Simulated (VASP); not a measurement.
# NaMoO3 (Pm-3m) in VASP: single point with PBEsol

Aim: the single point of NaMoO3 with PBEsol.

Program: VASP 6.6.1. These are calculated values, not measurements. Logs are shortened: lines on timing, memory, paths and dates and some standing lists are left out, and cuts for length are marked.

## 1. The crystal as given

Symmetry: Pm-3m, No. 221, cubic system. The conventional cell has a = 3.949 Å, b = 3.949 Å, c = 3.949 Å, α = 90.00°, β = 90.00°, γ = 90.00°. Na (site symmetry m-3m) is surrounded by 12 O at 2.79 Å. Around Mo (site symmetry m-3m) lie 6 O at 1.97 Å. Around O (site symmetry 4/mmm) lie 2 Mo at 1.97 Å.

The cell comes from a database or a generator and needn't be the stable form of this composition.

## 2. Single point, PBEsol

INCAR reads:

```
  ALGO = Normal
  EDIFF = 1E-7
  ENCUT = 520
  GGA = PS
  ISIF = 2
  ISMEAR = 1
  LASPH = True
  LCHARG = False
  LREAL = False
  LWAVE = False
  NBANDS = 28
  NELM = 100
  PREC = Accurate
  SIGMA = 0.02
```

KPOINTS reads:

```
k-points
0
Gamma
  5 5 5
```

POSCAR reads:

```
NaMoO3
1.0
    3.9488820000      0.0000000000      0.0000000000
    0.0000000000      3.9488820000      0.0000000000
    0.0000000000      0.0000000000      3.9488820000
Na Mo O
1 1 3
Direct
    0.5000000000      0.5000000000      0.5000000000
    0.0000000000      0.0000000000      0.0000000000
    0.5000000000      0.0000000000      0.0000000000
    0.0000000000      0.5000000000      0.0000000000
    0.0000000000      0.0000000000      0.5000000000
```

Potentials or basis: VASP PAW PBE potentials, release 64 (Na_pv, Mo_sv, O).

The run is started by

```sh
> cat potpaw_PBE.64/Na_pv/POTCAR potpaw_PBE.64/Mo_sv/POTCAR potpaw_PBE.64/O/POTCAR > POTCAR
> mpirun -np 1 vasp_std > vasp.out
```

OUTCAR:

```text
EDIFF = 1E-7
   ENCUT = 520
   GGA = PS
   ISIF = 2
   ISMEAR = 1
   LASPH = True
   LREAL = False
   NELM = 100
   PREC = Accurate

 ion  position               nearest neighbor table
   1  0.500  0.500  0.500-
   2  0.000  0.000  0.000-   3 1.97   4 1.97   5 1.97   5 1.97   4 1.97   3 1.97
   3  0.500  0.000  0.000-   2 1.97   2 1.97
   4  0.000  0.500  0.000-   2 1.97   2 1.97
   5  0.000  0.000  0.500-   2 1.97   2 1.97

  LATTYP: Found a simple cubic cell.
 ALAT       =     3.9488820000

  Lattice vectors:

 A1 = (   3.9488820000,   0.0000000000,   0.0000000000)
 A2 = (   0.0000000000,   3.9488820000,   0.0000000000)
 A3 = (   0.0000000000,   0.0000000000,   3.9488820000)

Analysis of symmetry for initial positions (statically):
=====================================================================
 Subroutine PRICEL returns:
 Original cell was already a primitive cell.

 Routine SETGRP: Setting up the symmetry group for a
 simple cubic supercell.

 Subroutine GETGRP returns: Found 48 space group operations
 (whereof 48 operations were pure point group operations)
 out of a pool of 48 trial point group operations.

The static configuration has the point symmetry O_h .

Analysis of symmetry for dynamics (positions and initial velocities):
=====================================================================
 Subroutine PRICEL returns:
 Original cell was already a primitive cell.

 Routine SETGRP: Setting up the symmetry group for a
 simple cubic supercell.

 Subroutine GETGRP returns: Found 48 space group operations
 (whereof 48 operations were pure point group operations)
 out of a pool of 48 trial point group operations.

The dynamic configuration has the point symmetry O_h .

 Subroutine INISYM returns: Found 48 space group operations
 (whereof 48 operations are pure point group operations),
 and found     1 'primitive' translations

----------------------------------------------------------------------------------------

                                     Primitive cell

  volume of cell :      61.5776

  direct lattice vectors                    reciprocal lattice vectors
     3.948882000  0.000000000  0.000000000     0.253236232  0.000000000  0.000000000
     0.000000000  3.948882000  0.000000000     0.000000000  0.253236232  0.000000000
     0.000000000  0.000000000  3.948882000     0.000000000  0.000000000  0.253236232

  length of vectors
     3.948882000  3.948882000  3.948882000     0.253236232  0.253236232  0.253236232

  position of ions in fractional coordinates (direct lattice)
     0.500000000  0.500000000  0.500000000
     0.000000000  0.000000000  0.000000000
     0.500000000  0.000000000  0.000000000
     0.000000000  0.500000000  0.000000000
     0.000000000  0.000000000  0.500000000

  ion indices of the primitive-cell ions
   primitive index   ion index
                 1           1
                 2           2
                 3           3
                 4           4
                 5           5

----------------------------------------------------------------------------------------

 KPOINTS: k-points

Automatic generation of k-mesh.
 Grid dimensions read from file:
 generate k-points for:    5    5    5

 Generating k-lattice:

  Cartesian coordinates                     Fractional coordinates (reciprocal lattice)
     0.050647246  0.000000000  0.000000000     0.200000000  0.000000000  0.000000000
     0.000000000  0.050647246  0.000000000     0.000000000  0.200000000  0.000000000
     0.000000000  0.000000000  0.050647246     0.000000000  0.000000000  0.200000000

  Length of vectors
     0.050647246  0.050647246  0.050647246

  Shift w.r.t. Gamma in fractional coordinates (k-lattice)
     0.000000000  0.000000000  0.000000000

 Subroutine IBZKPT returns following result:
 ===========================================

 Found     10 irreducible k-points:

 Following reciprocal coordinates:
            Coordinates               Weight
  0.000000  0.000000  0.000000      1.000000
  0.200000  0.000000  0.000000      6.000000
  0.400000  0.000000  0.000000      6.000000
  0.200000  0.200000  0.000000     12.000000
  0.400000  0.200000  0.000000     24.000000
  0.400000  0.400000  0.000000     12.000000
  0.200000  0.200000  0.200000      8.000000
  0.400000  0.200000  0.200000     24.000000
  0.400000  0.400000  0.200000     24.000000
  0.400000  0.400000  0.400000      8.000000
   k-points           NKPTS =     10   k-points in BZ     NKDIM =     10   number of bands    NBANDS=     28
   number of dos      NEDOS =    301   number of ions     NIONS =      5
   total plane-waves  NPLWV =  27000
   dimension x,y,z NGX =    30 NGY =   30 NGZ =   30
   dimension x,y,z NGXF=    60 NGYF=   60 NGZF=   60
   ions per type =               1   1   3
   NGX,Y,Z   is equivalent  to a cutoff of  12.63, 12.63, 12.63 a.u.
   NGXF,Y,Z  is equivalent  to a cutoff of  25.26, 25.26, 25.26 a.u.
 SYSTEM =  unknown system
   PREC   = accura    normal or accurate (medium, high low for compatibility)
   ISTART =      0    job   : 0-new  1-cont  2-samecut
   ICHARG =      2    charge: 1-file 2-atom 10-const
   ISPIN  =      1    spin polarized calculation?
   LNONCOLLINEAR =      F non collinear calculations
   LSORBIT =      F    spin-orbit coupling
   LASPH  =      T    aspherical Exc in radial PAW
   ENCUT  =  520.0 eV  38.22 Ry    6.18 a.u.   7.34  7.34  7.34*2*pi/ulx,y,z
   NELM   =    100;   NELMIN=  2; NELMDL= -5     # of ELM steps
   EDIFF  = 0.1E-06   stopping-criterion for ELM
   LREAL  =      F    real-space projection
   EDIFFG = 0.1E-05   stopping-criterion for IOM
   NSW    =      0    number of steps for IOM
   IBRION =     -1    ionic relax: 0-MD 1-quasi-New 2-CG
   NFREE  =      0    steps in history (QN), initial steepest desc. (CG)
   ISIF   =      2    stress and relaxation
   ISYM   =      2    0-nonsym 1-usesym 2-fastsym
   POTIM  = 0.5000    time-step for ionic-motion
   TEBEG  =    0.0;   TEEND  =   0.0 temperature during run
   PSTRESS=    0.0 pullay stress
   NELECT =      39.0000    total number of electrons
   NUPDOWN=      -1.0000    fix difference up-down
   EMIN   =  10.00;   EMAX   =-10.00  energy-range for DOS
   EFERMI =   0.00;   METHOD = LEGACY
   ISMEAR =     1;   SIGMA  =   0.02  broadening in eV -4-tet -1-fermi 0-gaus
   EFERMI_NEDOS =   21; number of points for ismear=-14 and -15
   IALGO  =     38    algorithm
   IMIX   =      4    mixing-type and parameters
     AMIX     =   0.40;   BMIX     =  1.00
     AMIX_MAG =   1.60;   BMIX_MAG =  1.00
  volume/ion in A,a.u.               =      12.32        83.11
  Fermi-wavevector in a.u.,A,eV,Ry     =   1.405904  2.656773 26.892799  1.976565
  Thomas-Fermi vector in A             =   2.528318
   LORBIT       =      0    0 simple, 1 ext, 2 COOP (PROOUT), +10 PAW based schemes
   GGA     = PS    functional components
   LHFCALC =     F    Hartree Fock is set to
   AEXX    =    0.0000 exact exchange contribution
   IVDW    =     0    specifies the selected vdW correction
   LEPSILON=     F    determine dielectric tensor
   LRPA    =     F    only Hartree local field effects (RPA)
 non-spin polarized calculation
 Methfessel and Paxton  Order N= 1 SIGMA  =   0.02
  energy-cutoff  :      520.00
  volume of cell :       61.58
 maximum number of plane-waves:      1679
 NGX is ok and might be reduce to    30
   NGX = 15   NGY = 15   NGZ = 15

 number of electron      39.0000000 magnetization

 Free energy of the ion-electron system (eV)
  ---------------------------------------------------
  ext. energy  EPLUGINS =         0.00000000
  ---------------------------------------------------
  free energy    TOTEN  =       -39.00963036 eV

  energy without entropy =      -39.00986013  energy(sigma->0) =      -39.00970695

 E-fermi :   4.7229     XC(G=0): -10.6284

 val. band max:        4.7079713980   @ k =   0.4000   0.2000   0.0000
 cond. band min:       4.7653886863   @ k =   0.2000   0.2000   0.0000
 fundamental gap:      0.0574172882
 Fermi energy:         4.7228861874

 k-point     1 :       0.0000    0.0000    0.0000
  band No.  band energies     occupation
      1     -57.9658      2.00000
      2     -32.0731      2.00000
      3     -32.0731      2.00000
      4     -32.0731      2.00000
      5     -18.6563      2.00000
      6     -18.6563      2.00000
[... 20 lines left out ...]
     27      14.1844      0.00000
     28      17.1476      0.00000

 k-point     2 :       0.2000    0.0000    0.0000
  band No.  band energies     occupation
      1     -57.9654      2.00000
      2     -32.0987      2.00000
      3     -32.0721      2.00000
      4     -32.0721      2.00000
      5     -18.6653      2.00000
      6     -18.6558      2.00000
[... 20 lines left out ...]
     27      14.7517      0.00000
     28      17.0185      0.00000

 k-point     3 :       0.4000    0.0000    0.0000
  band No.  band energies     occupation
      1     -57.9647      2.00000
      2     -32.1397      2.00000
      3     -32.0704      2.00000
      4     -32.0704      2.00000
      5     -18.6799      2.00000
      6     -18.6551      2.00000
[... 20 lines left out ...]
     27      15.8246      0.00000
     28      16.8948      0.00000

 k-point     4 :       0.2000    0.2000    0.0000
  band No.  band energies     occupation
      1     -57.9649      2.00000
      2     -32.0977      2.00000
      3     -32.0975      2.00000
      4     -32.0711      2.00000
      5     -18.6657      2.00000
      6     -18.6617      2.00000
[... 144 lines left out ...]
     27      14.4182      0.00000
     28      15.1320      0.00000

 k-point     9 :       0.4000    0.4000    0.2000
  band No.  band energies     occupation
      1     -57.9630      2.00000
      2     -32.1358      2.00000
      3     -32.1357      2.00000
      4     -32.0932      2.00000
      5     -18.6697      2.00000
      6     -18.6685      2.00000
[... 20 lines left out ...]
     27      13.5256      0.00000
     28      15.0597      0.00000

 k-point    10 :       0.4000    0.4000    0.4000
  band No.  band energies     occupation
      1     -57.9623      2.00000
      2     -32.1340      2.00000
      3     -32.1339      2.00000
      4     -32.1339      2.00000
      5     -18.6670      2.00000
      6     -18.6661      2.00000
[... 20 lines left out ...]
     27      14.4216      0.00000
     28      14.4216      0.00000

------------------------ aborting loop because EDIFF is reached ----------------------------------------

  FORCE on cell =-STRESS in cart. coord.  units (eV):
  Direction    XX          YY          ZZ          XY          YZ          ZX
  --------------------------------------------------------------------------------------
  -------------------------------------------------------------------------------------
  Total       -4.5007776     -4.5007776     -4.5007776     -0.0000000      0.0000000     -0.0000000
  in kB     -117.1050623   -117.1050623   -117.1050623     -0.0000000      0.0000000     -0.0000000
  external PRESSURE =    -117.1050623 kB  Pullay stress =       0.0000000 kB

 VOLUME and BASIS-vectors are now :
 -----------------------------------------------------------------------------
  energy-cutoff  :      520.00
  volume of cell :       61.58
      direct lattice vectors                 reciprocal lattice vectors
     3.948882000  0.000000000  0.000000000     0.253236232  0.000000000  0.000000000
     0.000000000  3.948882000  0.000000000     0.000000000  0.253236232  0.000000000
     0.000000000  0.000000000  3.948882000     0.000000000  0.000000000  0.253236232

 POSITION                                       TOTAL-FORCE (eV/Angst)
 -----------------------------------------------------------------------------------
      1.97444      1.97444      1.97444         0.000000      0.000000      0.000000
      0.00000      0.00000      0.00000         0.000000      0.000000      0.000000
      1.97444      0.00000      0.00000         0.000000      0.000000      0.000000
      0.00000      1.97444      0.00000         0.000000      0.000000      0.000000
      0.00000      0.00000      1.97444         0.000000      0.000000      0.000000
 -----------------------------------------------------------------------------------
    total drift:                                0.000000     -0.000000      0.000000

  FREE ENERGIE OF THE ION-ELECTRON SYSTEM (eV)
  ---------------------------------------------------
  free  energy   TOTEN  =       -39.0096303639 eV

  energy  without entropy=      -39.0098601329  energy(sigma->0) =      -39.00970695
```

Run time: 17 s. Hardware: 1 thread of Intel Xeon Platinum 8488C (Sapphire Rapids), shared host; peak memory 0.16 GiB.

Results:

- Free energy: -39.0096 eV
- Pressure: -11.7 GPa
- Band gap on the k mesh: none (metal or under the smearing width)

Caveat: the PAW data sets were made with another functional, which shifts forces and pressure a little; an odd number of electrons without spin polarisation forces a metal; a magnetic or distorted state may lie lower.
